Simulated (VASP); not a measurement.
# ScIn (P4/mmm) in VASP: a series of runs

ScIn is run at these levels: PBEsol; tasks: single point, relaxation of shape and atoms at fixed volume.

Program: VASP 6.6.1. These are calculated values, not measurements. Logs are shortened: lines on timing, memory, paths and dates and some standing lists are left out, and cuts for length are marked.

### 1 The cell of the first run

Symmetry: P4/mmm, No. 123, tetragonal system. Conventional cell: a = 2.837 Å, b = 2.837 Å, c = 3.889 Å, α = 90.00°, β = 90.00°, γ = 90.00°. Within 3.7 Å of Sc (site symmetry 4/mmm) lie 8 In at 2.79 Å and 4 Sc at 2.84 Å. In (site symmetry 4/mmm) has 8 Sc at 2.79 Å and 4 In at 2.84 Å within 3.7 Å.

### 2 Single point, PBEsol, collinear spin (15.65 Å³/atom)

Input file INCAR:

```
SYSTEM = ScIn
PREC = Accurate ; ENCUT = 520
EDIFF = 1E-7 ; ISMEAR = -1
SIGMA = 0.05 ; LREAL = .FALSE.
LASPH = .TRUE. ; NELM = 150
ALGO = Normal ; ISIF = 2
LWAVE = .FALSE. ; LCHARG = .FALSE.
ISPIN = 2 ; MAGMOM = 1 0
LORBIT = 11 ; LMAXMIX = 4
GGA = PS ; NBANDS = 23
```

Input file KPOINTS:

```
regular mesh
0
G
  11 11 8
  0 0 0
```

Input file POSCAR:

```
ScIn
1.0
    2.8368031900      0.0000000000      0.0000000000
    0.0000000000      2.8368031900      0.0000000000
    0.0000000000      0.0000000000      3.8887845350
Sc In
1 1
Direct
    0.0000000000      0.0000000000      0.0000000000
    0.5000000000      0.5000000000      0.5000000000
```

Potentials or basis: VASP PAW PBE potentials, release 64 (Sc_sv, In_d).

Launch:

```bash
> cat potpaw_PBE.64/Sc_sv/POTCAR potpaw_PBE.64/In_d/POTCAR > POTCAR
> mpirun -np 1 vasp_std > vasp.out
```

OUTCAR:

```text
SYSTEM = ScIn
   PREC = Accurate
   ENCUT = 520
   EDIFF = 1E-7
   ISMEAR = -1
   LREAL = .FALSE.
   LASPH = .TRUE.
   NELM = 150
   ISIF = 2
   ISPIN = 2
   LORBIT = 11
   GGA = PS

 ion  position               nearest neighbor table
   1  0.000  0.000  0.000-   2 2.79   2 2.79   2 2.79   2 2.79   2 2.79   2 2.79   2 2.79   2 2.79

   2  0.500  0.500  0.500-   1 2.79   1 2.79   1 2.79   1 2.79   1 2.79   1 2.79   1 2.79   1 2.79

  LATTYP: Found a simple tetragonal cell.
 ALAT       =     2.8368031900
 C/A-ratio  =     1.3708333905

  Lattice vectors:

 A1 = (   2.8368031900,   0.0000000000,   0.0000000000)
 A2 = (   0.0000000000,   2.8368031900,   0.0000000000)
 A3 = (   0.0000000000,   0.0000000000,   3.8887845350)

Analysis of symmetry for initial positions (statically):
=====================================================================
 Subroutine PRICEL returns:
 Original cell was already a primitive cell.

 Routine SETGRP: Setting up the symmetry group for a
 simple tetragonal supercell.

 Subroutine GETGRP returns: Found 16 space group operations
 (whereof 16 operations were pure point group operations)
 out of a pool of 16 trial point group operations.

The static configuration has the point symmetry D_4h.

Analysis of symmetry for dynamics (positions and initial velocities):
=====================================================================
 Subroutine PRICEL returns:
 Original cell was already a primitive cell.

 Routine SETGRP: Setting up the symmetry group for a
 simple tetragonal supercell.

 Subroutine GETGRP returns: Found 16 space group operations
 (whereof 16 operations were pure point group operations)
 out of a pool of 16 trial point group operations.

The dynamic configuration has the point symmetry D_4h.

Analysis of structural, dynamic, and magnetic symmetry:
=====================================================================
 Subroutine PRICEL returns:
 Original cell was already a primitive cell.

 Routine SETGRP: Setting up the symmetry group for a
 simple tetragonal supercell.

 Subroutine GETGRP returns: Found 16 space group operations
 (whereof 16 operations were pure point group operations)
 out of a pool of 16 trial point group operations.

The overall configuration has the point symmetry D_4h.

 Subroutine INISYM returns: Found 16 space group operations
 (whereof 16 operations are pure point group operations),
 and found     1 'primitive' translations

----------------------------------------------------------------------------------------

                                     Primitive cell

  volume of cell :      31.2948

  direct lattice vectors                    reciprocal lattice vectors
     2.836803190  0.000000000  0.000000000     0.352509474  0.000000000  0.000000000
     0.000000000  2.836803190  0.000000000     0.000000000  0.352509474  0.000000000
     0.000000000  0.000000000  3.888784535     0.000000000  0.000000000  0.257149757

  length of vectors
     2.836803190  2.836803190  3.888784535     0.352509474  0.352509474  0.257149757

  position of ions in fractional coordinates (direct lattice)
     0.000000000  0.000000000  0.000000000
     0.500000000  0.500000000  0.500000000

  ion indices of the primitive-cell ions
   primitive index   ion index
                 1           1
                 2           2

----------------------------------------------------------------------------------------

 KPOINTS: regular mesh

Automatic generation of k-mesh.
 Grid dimensions read from file:
 generate k-points for:   11   11    8

 Generating k-lattice:

  Cartesian coordinates                     Fractional coordinates (reciprocal lattice)
     0.032046316  0.000000000  0.000000000     0.090909091  0.000000000  0.000000000
     0.000000000  0.032046316  0.000000000     0.000000000  0.090909091  0.000000000
     0.000000000  0.000000000  0.032143720     0.000000000  0.000000000  0.125000000

  Length of vectors
     0.032046316  0.032046316  0.032143720

  Shift w.r.t. Gamma in fractional coordinates (k-lattice)
     0.000000000  0.000000000  0.000000000

 Subroutine IBZKPT returns following result:
 ===========================================

 Found    105 irreducible k-points:

 Following reciprocal coordinates:
            Coordinates               Weight
  0.000000  0.000000  0.000000      1.000000
  0.090909  0.000000  0.000000      4.000000
  0.181818  0.000000  0.000000      4.000000
  0.272727  0.000000  0.000000      4.000000
  0.363636  0.000000  0.000000      4.000000
  0.454545  0.000000  0.000000      4.000000
[... 16 lines left out ...]
  0.090909  0.000000  0.125000      8.000000
  0.181818  0.000000  0.125000      8.000000
 [... further k-points ...]
   k-points           NKPTS =    105   k-points in BZ     NKDIM =    105   number of bands    NBANDS=     23
   number of dos      NEDOS =    301   number of ions     NIONS =      2
   total plane-waves  NPLWV =  17280
   dimension x,y,z NGX =    24 NGY =   24 NGZ =   30
   dimension x,y,z NGXF=    48 NGYF=   48 NGZF=   60
   ions per type =               1   1
   NGX,Y,Z   is equivalent  to a cutoff of  14.06, 14.06, 12.83 a.u.
   NGXF,Y,Z  is equivalent  to a cutoff of  28.13, 28.13, 25.65 a.u.
 SYSTEM =  ScIn
   PREC   = accura    normal or accurate (medium, high low for compatibility)
   ISTART =      0    job   : 0-new  1-cont  2-samecut
   ICHARG =      2    charge: 1-file 2-atom 10-const
   ISPIN  =      2    spin polarized calculation?
   LNONCOLLINEAR =      F non collinear calculations
   LSORBIT =      F    spin-orbit coupling
   LASPH  =      T    aspherical Exc in radial PAW
   ENCUT  =  520.0 eV  38.22 Ry    6.18 a.u.   5.27  5.27  7.23*2*pi/ulx,y,z
   NELM   =    150;   NELMIN=  2; NELMDL= -5     # of ELM steps
   EDIFF  = 0.1E-06   stopping-criterion for ELM
   LREAL  =      F    real-space projection
   EDIFFG = 0.1E-05   stopping-criterion for IOM
   NSW    =      0    number of steps for IOM
   IBRION =     -1    ionic relax: 0-MD 1-quasi-New 2-CG
   NFREE  =      0    steps in history (QN), initial steepest desc. (CG)
   ISIF   =      2    stress and relaxation
   ISYM   =      2    0-nonsym 1-usesym 2-fastsym
   POTIM  = 0.5000    time-step for ionic-motion
   TEBEG  =    0.0;   TEEND  =   0.0 temperature during run
   PSTRESS=    0.0 pullay stress
   NELECT =      24.0000    total number of electrons
   NUPDOWN=      -1.0000    fix difference up-down
   EMIN   =  10.00;   EMAX   =-10.00  energy-range for DOS
   EFERMI =   0.00;   METHOD = LEGACY
   ISMEAR =    -1;   SIGMA  =   0.05  broadening in eV -4-tet -1-fermi 0-gaus
   EFERMI_NEDOS =   21; number of points for ismear=-14 and -15
   IALGO  =     38    algorithm
   IMIX   =      4    mixing-type and parameters
     AMIX     =   0.40;   BMIX     =  1.00
     AMIX_MAG =   1.60;   BMIX_MAG =  1.00
  volume/ion in A,a.u.               =      15.65       105.59
  Fermi-wavevector in a.u.,A,eV,Ry     =   1.498492  2.831740 30.551594  2.245479
  Thomas-Fermi vector in A             =   2.610244
   LORBIT       =     11    0 simple, 1 ext, 2 COOP (PROOUT), +10 PAW based schemes
   GGA     = PS    functional components
   LHFCALC =     F    Hartree Fock is set to
   AEXX    =    0.0000 exact exchange contribution
   IVDW    =     0    specifies the selected vdW correction
   LEPSILON=     F    determine dielectric tensor
   LRPA    =     F    only Hartree local field effects (RPA)
 spin polarized calculation
  energy-cutoff  :      520.00
  volume of cell :       31.29
 maximum number of plane-waves:       862
 NGX is ok and might be reduce to    24
   NGX = 11   NGY = 11   NGZ = 15

 number of electron      23.9999999 magnetization       0.0006666

 Free energy of the ion-electron system (eV)
  ---------------------------------------------------
  ext. energy  EPLUGINS =         0.00000000
  ---------------------------------------------------
  free energy    TOTEN  =        -9.26673059 eV

  energy without entropy =       -9.25447915  energy(sigma->0) =       -9.26060487

 E-fermi :  10.6095     XC(G=0): -12.5754

 val. band max:       10.6082965448   @ k =   0.1818   0.0909   0.2500
 cond. band min:      10.6103146663   @ k =   0.4545   0.0000   0.3750
 fundamental gap:      0.0020181215
 Fermi energy:        10.6094948006

 spin component 1

 k-point     1 :       0.0000    0.0000    0.0000
  band No.  band energies     occupation
      1     -37.9390      1.00000
      2     -16.8613      1.00000
      3     -16.3314      1.00000
      4     -16.3314      1.00000
      5      -4.8764      1.00000
      6      -4.4831      1.00000
[... 15 lines left out ...]
     22      26.8873      0.00000
     23      29.0458      0.00000
[... 575 lines left out ...]
      1     -37.9047      1.00000
      2     -16.8460      1.00000
      3     -16.5983      1.00000
      4     -16.3096      1.00000
      5      -4.7192      1.00000
      6      -4.2844      1.00000
[... 15 lines left out ...]
     22      25.9188      0.00000
     23      29.4336      0.00000

 [... further k-points ...]

 spin component 2

 k-point     1 :       0.0000    0.0000    0.0000
  band No.  band energies     occupation
      1     -37.9386      1.00000
      2     -16.8610      1.00000
      3     -16.3310      1.00000
      4     -16.3310      1.00000
      5      -4.8764      1.00000
      6      -4.4831      1.00000
[... 15 lines left out ...]
     22      26.8877      0.00000
     23      29.0461      0.00000
[... 575 lines left out ...]
      1     -37.9044      1.00000
      2     -16.8457      1.00000
      3     -16.5978      1.00000
      4     -16.3092      1.00000
      5      -4.7192      1.00000
      6      -4.2844      1.00000
[... 15 lines left out ...]
     22      25.9192      0.00000
     23      29.4338      0.00000

 [... further k-points ...]

------------------------ aborting loop because EDIFF is reached ----------------------------------------

  FORCE on cell =-STRESS in cart. coord.  units (eV):
  Direction    XX          YY          ZZ          XY          YZ          ZX
  --------------------------------------------------------------------------------------
  -------------------------------------------------------------------------------------
  Total        9.2710217      9.2710217      9.3047843      0.0000000      0.0000000      0.0000000
  in kB      474.6416929    474.6416929    476.3702136      0.0000000      0.0000000      0.0000000
  external PRESSURE =     475.2178665 kB  Pullay stress =       0.0000000 kB

 VOLUME and BASIS-vectors are now :
 -----------------------------------------------------------------------------
  energy-cutoff  :      520.00
  volume of cell :       31.29
      direct lattice vectors                 reciprocal lattice vectors
     2.836803190  0.000000000  0.000000000     0.352509474  0.000000000  0.000000000
     0.000000000  2.836803190  0.000000000     0.000000000  0.352509474  0.000000000
     0.000000000  0.000000000  3.888784535     0.000000000  0.000000000  0.257149757

 POSITION                                       TOTAL-FORCE (eV/Angst)
 -----------------------------------------------------------------------------------
      0.00000      0.00000      0.00000         0.000000      0.000000      0.000000
      1.41840      1.41840      1.94439         0.000000      0.000000      0.000000
 -----------------------------------------------------------------------------------
    total drift:                                0.000000      0.000000     -0.000000

  FREE ENERGIE OF THE ION-ELECTRON SYSTEM (eV)
  ---------------------------------------------------
  free  energy   TOTEN  =        -9.2667305876 eV

  energy  without entropy=       -9.2544791475  energy(sigma->0) =       -9.26060487

 total charge

# of ion       s       p       d       tot
------------------------------------------
    1        2.253   6.222   1.460   9.935
    2        0.947   1.189   9.870  12.006
--------------------------------------------------
tot          3.200   7.411  11.330  21.941

 magnetization (x)

# of ion       s       p       d       tot
------------------------------------------
    1        0.000   0.000   0.001   0.001
    2       -0.000  -0.000   0.000   0.000
--------------------------------------------------
tot          0.000   0.000   0.001   0.001
```

Run time: 1.9 min. Hardware: 1 thread of AMD EPYC 9R45 (Zen 5), shared host; peak memory 0.21 GiB.

Results:

```yaml
Free_energy: -9.2667 eV
Pressure: 47.5 GPa
Band_gap_on_the_k_mesh: zero (filled and empty bands overlap)
Net_moment: 0.00 μB per cell
Valence_electrons_inside_the_program's_atomic_spheres: Sc 9.94; In 12.01
```

Levels at points of the mesh, in eV from the Fermi level:
Spin up:
| k point | band 9 | band 10 | band 11 | band 12 | band 13 | band 14 | band 15 | band 16 |
| --- | --- | --- | --- | --- | --- | --- | --- | --- |
| (0.00, 0.00, 0.00) | -14.26 | -10.55 | -1.01 | -0.34 | 0.21 | 3.64 | 3.64 | 4.79 |
| (0.00, 0.00, 0.50) | -14.26 | -8.60 | -5.54 | -0.48 | 1.53 | 2.37 | 2.37 | 4.73 |
Spin down:
| k point | band 10 | band 11 | band 12 | band 13 | band 14 | band 15 |
| --- | --- | --- | --- | --- | --- | --- |
| (0.00, 0.00, 0.00) | -10.55 | -1.01 | -0.34 | 0.21 | 3.64 | 3.64 |
| (0.00, 0.00, 0.50) | -8.60 | -5.54 | -0.48 | 1.53 | 2.37 | 2.37 |

Caveat: the cell stands under pressure; the PAW data sets were made with another functional, which shifts forces and pressure a little; spin-orbit coupling is left out, which moves the levels of the heavy elements.

[end of part 1 of 2]
